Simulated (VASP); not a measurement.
# RbYbF3 (Pm-3m) in VASP: further runs

The runs below take RbYbF3 through single point, with LDA.

Program: VASP 6.6.1. These are calculated values, not measurements. Logs are shortened: lines on timing, memory, paths and dates and some standing lists are left out, and cuts for length are marked.

## 1. The cell of the first run

It takes space group Pm-3m (No. 221, cubic). Conventional cell: a = 4.449 Å, b = 4.449 Å, c = 4.449 Å, α = 90.00°, β = 90.00°, γ = 90.00°. Rb (site symmetry m-3m) has 12 F at 3.15 Å and 8 Yb at 3.85 Å within 4.1 Å. Within 2.9 Å of Yb (site symmetry m-3m) lie 6 F at 2.22 Å. Within 2.9 Å of F (site symmetry 4/mmm) lie 2 Yb at 2.22 Å.

## 2. Single point, LDA

Input file INCAR:

```
SYSTEM = RbYbF3
PREC = Accurate ; ENCUT = 800
EDIFF = 1E-6 ; ISMEAR = 1
SIGMA = 0.3 ; LREAL = .False.
LASPH = .True. ; NELM = 300
ALGO = All ; ISIF = 2
LWAVE = .False. ; LCHARG = .False.
GGA = CA ; NBANDS = 35
GGA_COMPAT = .False. ; LMAXMIX = 6
ISEARCH = 1 ; KPAR = 2
```

Input file KPOINTS:

```
Automatic mesh
0
Gamma
  2 2 2
  0 0 0
```

Input file POSCAR:

```
RbYbF3
1.0
    4.4486880000      0.0000000000      0.0000000000
    0.0000000000      4.4486880000      0.0000000000
    0.0000000000      0.0000000000      4.4486880000
Rb Yb F
1 1 3
Direct
    0.0000000000      0.0000000000      0.0000000000
    0.5000000000      0.5000000000      0.5000000000
    0.0000000000      0.5000000000      0.5000000000
    0.5000000000      0.0000000000      0.5000000000
    0.5000000000      0.5000000000      0.0000000000
```

Potentials or basis: VASP PAW PBE potentials, release 64 (Rb_sv, Yb, F).

Started as:

```sh
> cat potpaw_PBE.64/Rb_sv/POTCAR potpaw_PBE.64/Yb/POTCAR potpaw_PBE.64/F/POTCAR > POTCAR
> mpirun -np 4 vasp_std > vasp.out
```

OUTCAR:

```text
SYSTEM = RbYbF3
   PREC = Accurate
   ENCUT = 800
   EDIFF = 1E-6
   ISMEAR = 1
   LREAL = .False.
   LASPH = .True.
   NELM = 300
   ISIF = 2
   GGA = CA

 ion  position               nearest neighbor table
   1  0.000  0.000  0.000-   3 3.15   4 3.15   5 3.15   3 3.15   4 3.15   3 3.15   5 3.15   3 3.15
                             4 3.15   5 3.15   4 3.15   5 3.15   2 3.85   2 3.85   2 3.85   2 3.85
   2  0.500  0.500  0.500-   3 2.22   4 2.22   5 2.22   5 2.22   4 2.22   3 2.22   1 3.85   1 3.85
                             1 3.85   1 3.85   1 3.85   1 3.85   1 3.85   1 3.85
   3  0.000  0.500  0.500-   2 2.22   2 2.22   1 3.15   1 3.15   1 3.15   1 3.15
   4  0.500  0.000  0.500-   2 2.22   2 2.22   1 3.15   1 3.15   1 3.15   1 3.15
   5  0.500  0.500  0.000-   2 2.22   2 2.22   1 3.15   1 3.15   1 3.15   1 3.15

  LATTYP: Found a simple cubic cell.
 ALAT       =     4.4486880000

  Lattice vectors:

 A1 = (   4.4486880000,   0.0000000000,   0.0000000000)
 A2 = (   0.0000000000,   4.4486880000,   0.0000000000)
 A3 = (   0.0000000000,   0.0000000000,   4.4486880000)

Analysis of symmetry for initial positions (statically):
=====================================================================
 Subroutine PRICEL returns:
 Original cell was already a primitive cell.

 Routine SETGRP: Setting up the symmetry group for a
 simple cubic supercell.

 Subroutine GETGRP returns: Found 48 space group operations
 (whereof 48 operations were pure point group operations)
 out of a pool of 48 trial point group operations.

The static configuration has the point symmetry O_h .

Analysis of symmetry for dynamics (positions and initial velocities):
=====================================================================
 Subroutine PRICEL returns:
 Original cell was already a primitive cell.

 Routine SETGRP: Setting up the symmetry group for a
 simple cubic supercell.

 Subroutine GETGRP returns: Found 48 space group operations
 (whereof 48 operations were pure point group operations)
 out of a pool of 48 trial point group operations.

The dynamic configuration has the point symmetry O_h .

 Subroutine INISYM returns: Found 48 space group operations
 (whereof 48 operations are pure point group operations),
 and found     1 'primitive' translations

----------------------------------------------------------------------------------------

                                     Primitive cell

  volume of cell :      88.0432

  direct lattice vectors                    reciprocal lattice vectors
     4.448688000  0.000000000  0.000000000     0.224785375  0.000000000  0.000000000
     0.000000000  4.448688000  0.000000000     0.000000000  0.224785375  0.000000000
     0.000000000  0.000000000  4.448688000     0.000000000  0.000000000  0.224785375

  length of vectors
     4.448688000  4.448688000  4.448688000     0.224785375  0.224785375  0.224785375

  position of ions in fractional coordinates (direct lattice)
     0.000000000  0.000000000  0.000000000
     0.500000000  0.500000000  0.500000000
     0.000000000  0.500000000  0.500000000
     0.500000000  0.000000000  0.500000000
     0.500000000  0.500000000  0.000000000

  ion indices of the primitive-cell ions
   primitive index   ion index
                 1           1
                 2           2
                 3           3
                 4           4
                 5           5

----------------------------------------------------------------------------------------

 KPOINTS: Automatic mesh

Automatic generation of k-mesh.
 Grid dimensions read from file:
 generate k-points for:    2    2    2

 Generating k-lattice:

  Cartesian coordinates                     Fractional coordinates (reciprocal lattice)
     0.112392687  0.000000000  0.000000000     0.500000000  0.000000000  0.000000000
     0.000000000  0.112392687  0.000000000     0.000000000  0.500000000  0.000000000
     0.000000000  0.000000000  0.112392687     0.000000000  0.000000000  0.500000000

  Length of vectors
     0.112392687  0.112392687  0.112392687

  Shift w.r.t. Gamma in fractional coordinates (k-lattice)
     0.000000000  0.000000000  0.000000000

 Subroutine IBZKPT returns following result:
 ===========================================

 Found      4 irreducible k-points:

 Following reciprocal coordinates:
            Coordinates               Weight
  0.000000  0.000000  0.000000      1.000000
  0.500000  0.000000  0.000000      3.000000
  0.500000  0.500000  0.000000      3.000000
  0.500000  0.500000  0.500000      1.000000
   k-points           NKPTS =      4   k-points in BZ     NKDIM =      4   number of bands    NBANDS=     36
   number of dos      NEDOS =    301   number of ions     NIONS =      5
   total plane-waves  NPLWV =  74088
   dimension x,y,z NGX =    42 NGY =   42 NGZ =   42
   dimension x,y,z NGXF=    84 NGYF=   84 NGZF=   84
   ions per type =               1   1   3
   NGX,Y,Z   is equivalent  to a cutoff of  15.70, 15.70, 15.70 a.u.
   NGXF,Y,Z  is equivalent  to a cutoff of  31.39, 31.39, 31.39 a.u.
 SYSTEM =  RbYbF3
   PREC   = accura    normal or accurate (medium, high low for compatibility)
   ISTART =      0    job   : 0-new  1-cont  2-samecut
   ICHARG =      2    charge: 1-file 2-atom 10-const
   ISPIN  =      1    spin polarized calculation?
   LNONCOLLINEAR =      F non collinear calculations
   LSORBIT =      F    spin-orbit coupling
   LASPH  =      T    aspherical Exc in radial PAW
   ENCUT  =  800.0 eV  58.80 Ry    7.67 a.u.  10.26 10.26 10.26*2*pi/ulx,y,z
   NELM   =    300;   NELMIN=  2; NELMDL= -5     # of ELM steps
   EDIFF  = 0.1E-05   stopping-criterion for ELM
   LREAL  =      F    real-space projection
   EDIFFG = 0.1E-04   stopping-criterion for IOM
   NSW    =      0    number of steps for IOM
   IBRION =     -1    ionic relax: 0-MD 1-quasi-New 2-CG
   NFREE  =      0    steps in history (QN), initial steepest desc. (CG)
   ISIF   =      2    stress and relaxation
   ISYM   =      2    0-nonsym 1-usesym 2-fastsym
   POTIM  = 0.5000    time-step for ionic-motion
   TEBEG  =    0.0;   TEEND  =   0.0 temperature during run
   PSTRESS=    0.0 pullay stress
   NELECT =      54.0000    total number of electrons
   NUPDOWN=      -1.0000    fix difference up-down
   EMIN   =  10.00;   EMAX   =-10.00  energy-range for DOS
   EFERMI =   0.00;   METHOD = LEGACY
   ISMEAR =     1;   SIGMA  =   0.30  broadening in eV -4-tet -1-fermi 0-gaus
   EFERMI_NEDOS =   21; number of points for ismear=-14 and -15
   IALGO  =     58    algorithm
   IMIX   =      4    mixing-type and parameters
     AMIX     =   0.40;   BMIX     =  1.00
     AMIX_MAG =   1.60;   BMIX_MAG =  1.00
  volume/ion in A,a.u.               =      17.61       118.83
  Fermi-wavevector in a.u.,A,eV,Ry     =   1.390937  2.628490 26.323271  1.934706
  Thomas-Fermi vector in A             =   2.514824
   LORBIT       =      0    0 simple, 1 ext, 2 COOP (PROOUT), +10 PAW based schemes
   GGA     = CA    functional components
   LHFCALC =     F    Hartree Fock is set to
   AEXX    =    0.0000 exact exchange contribution
   IVDW    =     0    specifies the selected vdW correction
   LEPSILON=     F    determine dielectric tensor
   LRPA    =     F    only Hartree local field effects (RPA)
 non-spin polarized calculation
 Methfessel and Paxton  Order N= 1 SIGMA  =   0.30
  energy-cutoff  :      800.00
  volume of cell :       88.04
 maximum number of plane-waves:      4632
 NGX is ok and might be reduce to    42
   NGX = 21   NGY = 21   NGZ = 21

 number of electron      54.0000003 magnetization

 Free energy of the ion-electron system (eV)
  ---------------------------------------------------
  ext. energy  EPLUGINS =         0.00000000
  ---------------------------------------------------
  free energy    TOTEN  =       -28.98467985 eV

  energy without entropy =      -29.06724568  energy(sigma->0) =      -29.01220180

 E-fermi :   3.1223     XC(G=0): -10.0284

 val. band max:        2.9801139337   @ k =   0.0000   0.0000   0.0000
 cond. band min:       5.2021219557   @ k =   0.5000   0.0000   0.0000
 fundamental gap:      2.2220080220
 Fermi energy:         3.1223341162

 k-point     1 :       0.0000    0.0000    0.0000
  band No.  band energies     occupation
      1     -48.3652      2.00000
      2     -25.4809      2.00000
      3     -22.2027      2.00000
      4     -22.0827      2.00000
      5     -22.0827      2.00000
      6     -21.1865      2.00000
[... 28 lines left out ...]
     35      10.0057      0.00000
     36      10.3247      0.00000

 k-point     2 :       0.5000    0.0000    0.0000
  band No.  band energies     occupation
      1     -48.3635      2.00000
      2     -25.4653      2.00000
      3     -23.1799      2.00000
      4     -22.1888      2.00000
      5     -22.0796      2.00000
      6     -21.1798      2.00000
[... 28 lines left out ...]
     35       8.5074     -0.00000
     36       8.9128     -0.00000

 k-point     3 :       0.5000    0.5000    0.0000
  band No.  band energies     occupation
      1     -48.3619      2.00000
      2     -25.4466      2.00000
      3     -23.1929      2.00000
      4     -23.1929      2.00000
      5     -22.1290      2.00000
      6     -21.1735      2.00000
[... 28 lines left out ...]
     35      10.6619      0.00000
     36      10.7701      0.00000

 k-point     4 :       0.5000    0.5000    0.5000
  band No.  band energies     occupation
      1     -48.3603      2.00000
      2     -25.4375      2.00000
      3     -23.1856      2.00000
      4     -23.1856      2.00000
      5     -23.1856      2.00000
      6     -19.6736      2.00000
[... 28 lines left out ...]
     35      10.5528      0.00000
     36      11.5303      0.00000

------------------------ aborting loop because EDIFF is reached ----------------------------------------

  FORCE on cell =-STRESS in cart. coord.  units (eV):
  Direction    XX          YY          ZZ          XY          YZ          ZX
  --------------------------------------------------------------------------------------
  -------------------------------------------------------------------------------------
  Total        0.2187490      0.2187490      0.2187490     -0.0000000      0.0000000      0.0000000
  in kB        3.9807130      3.9807130      3.9807130     -0.0000000      0.0000000      0.0000000
  external PRESSURE =       3.9807130 kB  Pullay stress =       0.0000000 kB

 VOLUME and BASIS-vectors are now :
 -----------------------------------------------------------------------------
  energy-cutoff  :      800.00
  volume of cell :       88.04
      direct lattice vectors                 reciprocal lattice vectors
     4.448688000  0.000000000  0.000000000     0.224785375  0.000000000  0.000000000
     0.000000000  4.448688000  0.000000000     0.000000000  0.224785375  0.000000000
     0.000000000  0.000000000  4.448688000     0.000000000  0.000000000  0.224785375

 POSITION                                       TOTAL-FORCE (eV/Angst)
 -----------------------------------------------------------------------------------
      0.00000      0.00000      0.00000         0.000000      0.000000      0.000000
      2.22434      2.22434      2.22434         0.000000      0.000000      0.000000
      0.00000      2.22434      2.22434         0.000000      0.000000      0.000000
      2.22434      0.00000      2.22434         0.000000      0.000000      0.000000
      2.22434      2.22434      0.00000         0.000000      0.000000      0.000000
 -----------------------------------------------------------------------------------
    total drift:                                0.000000     -0.000000     -0.000000

  FREE ENERGIE OF THE ION-ELECTRON SYSTEM (eV)
  ---------------------------------------------------
  free  energy   TOTEN  =       -28.9846798536 eV

  energy  without entropy=      -29.0672414318  energy(sigma->0) =      -29.01220038
```

Run time: 17 s. Hardware: 4 MPI ranks of Intel Xeon 6975P-C (Granite Rapids), shared host; peak memory 0.2 GiB.

Results:

| Item | Value |
| --- | --- |
| Free energy | -28.9847 eV |
| Pressure | 0.4 GPa |
| Band gap on the k mesh | zero (filled and empty bands touch) |

Caveat: the k points lie up to 0.71 Å⁻¹ apart; the PAW data sets were made with another functional, which shifts forces and pressure a little; spin-orbit coupling is left out, which moves the levels of the heavy elements. Spin polarisation is off, so any magnetic state and its effect on volume and gap are missing.

## 3. Single point, LDA

Input file INCAR:

```
PREC = Accurate
ENCUT = 800
EDIFF = 1E-6
ISMEAR = 1
SIGMA = 0.3
LREAL = F
LASPH = T
NELM = 300
ALGO = All
ISIF = 2
LWAVE = F
LCHARG = F
GGA = CA
NBANDS = 35
GGA_COMPAT = F
LMAXMIX = 6
ISEARCH = 1
KPAR = 4
```

Input file KPOINTS:

```
Automatic mesh
0
Gamma
  5 5 5
```

POSCAR is that of step 2.

Potentials or basis: VASP PAW PBE potentials, release 64 (Rb_sv, Yb, F).

Started as:

```sh
> cat potpaw_PBE.64/Rb_sv/POTCAR potpaw_PBE.64/Yb/POTCAR potpaw_PBE.64/F/POTCAR > POTCAR
> mpirun -np 4 vasp_std > vasp.out
```

It took 3 min on 4 MPI ranks of AMD EPYC 7R43 (Zen 3), shared host; peak memory 0.26 GiB.

It converged, with:

```yaml
Free_energy: -28.9844 eV
Pressure: -0.1 GPa
Band_gap_on_the_k_mesh: zero (bands 27 and 28 overlap by 0.01 eV)
```

Levels at points of the mesh, in eV from the Fermi level:
| k point | band 25 | band 26 | band 27 | band 28 | band 29 | band 30 |
| --- | --- | --- | --- | --- | --- | --- |
| (0.00, 0.00, 0.00) | -0.21 | -0.13 | -0.13 | -0.13 | 1.77 | 1.77 |

Caveat: the PAW data sets were made with another functional, which shifts forces and pressure a little; spin-orbit coupling is left out, which moves the levels of the heavy elements. With open d or f shells a metallic result of LDA can be an artefact of self-interaction; +U or a hybrid may open a gap.

The gap in the log of VASP goes by the Fermi energy; the results here count the filled bands.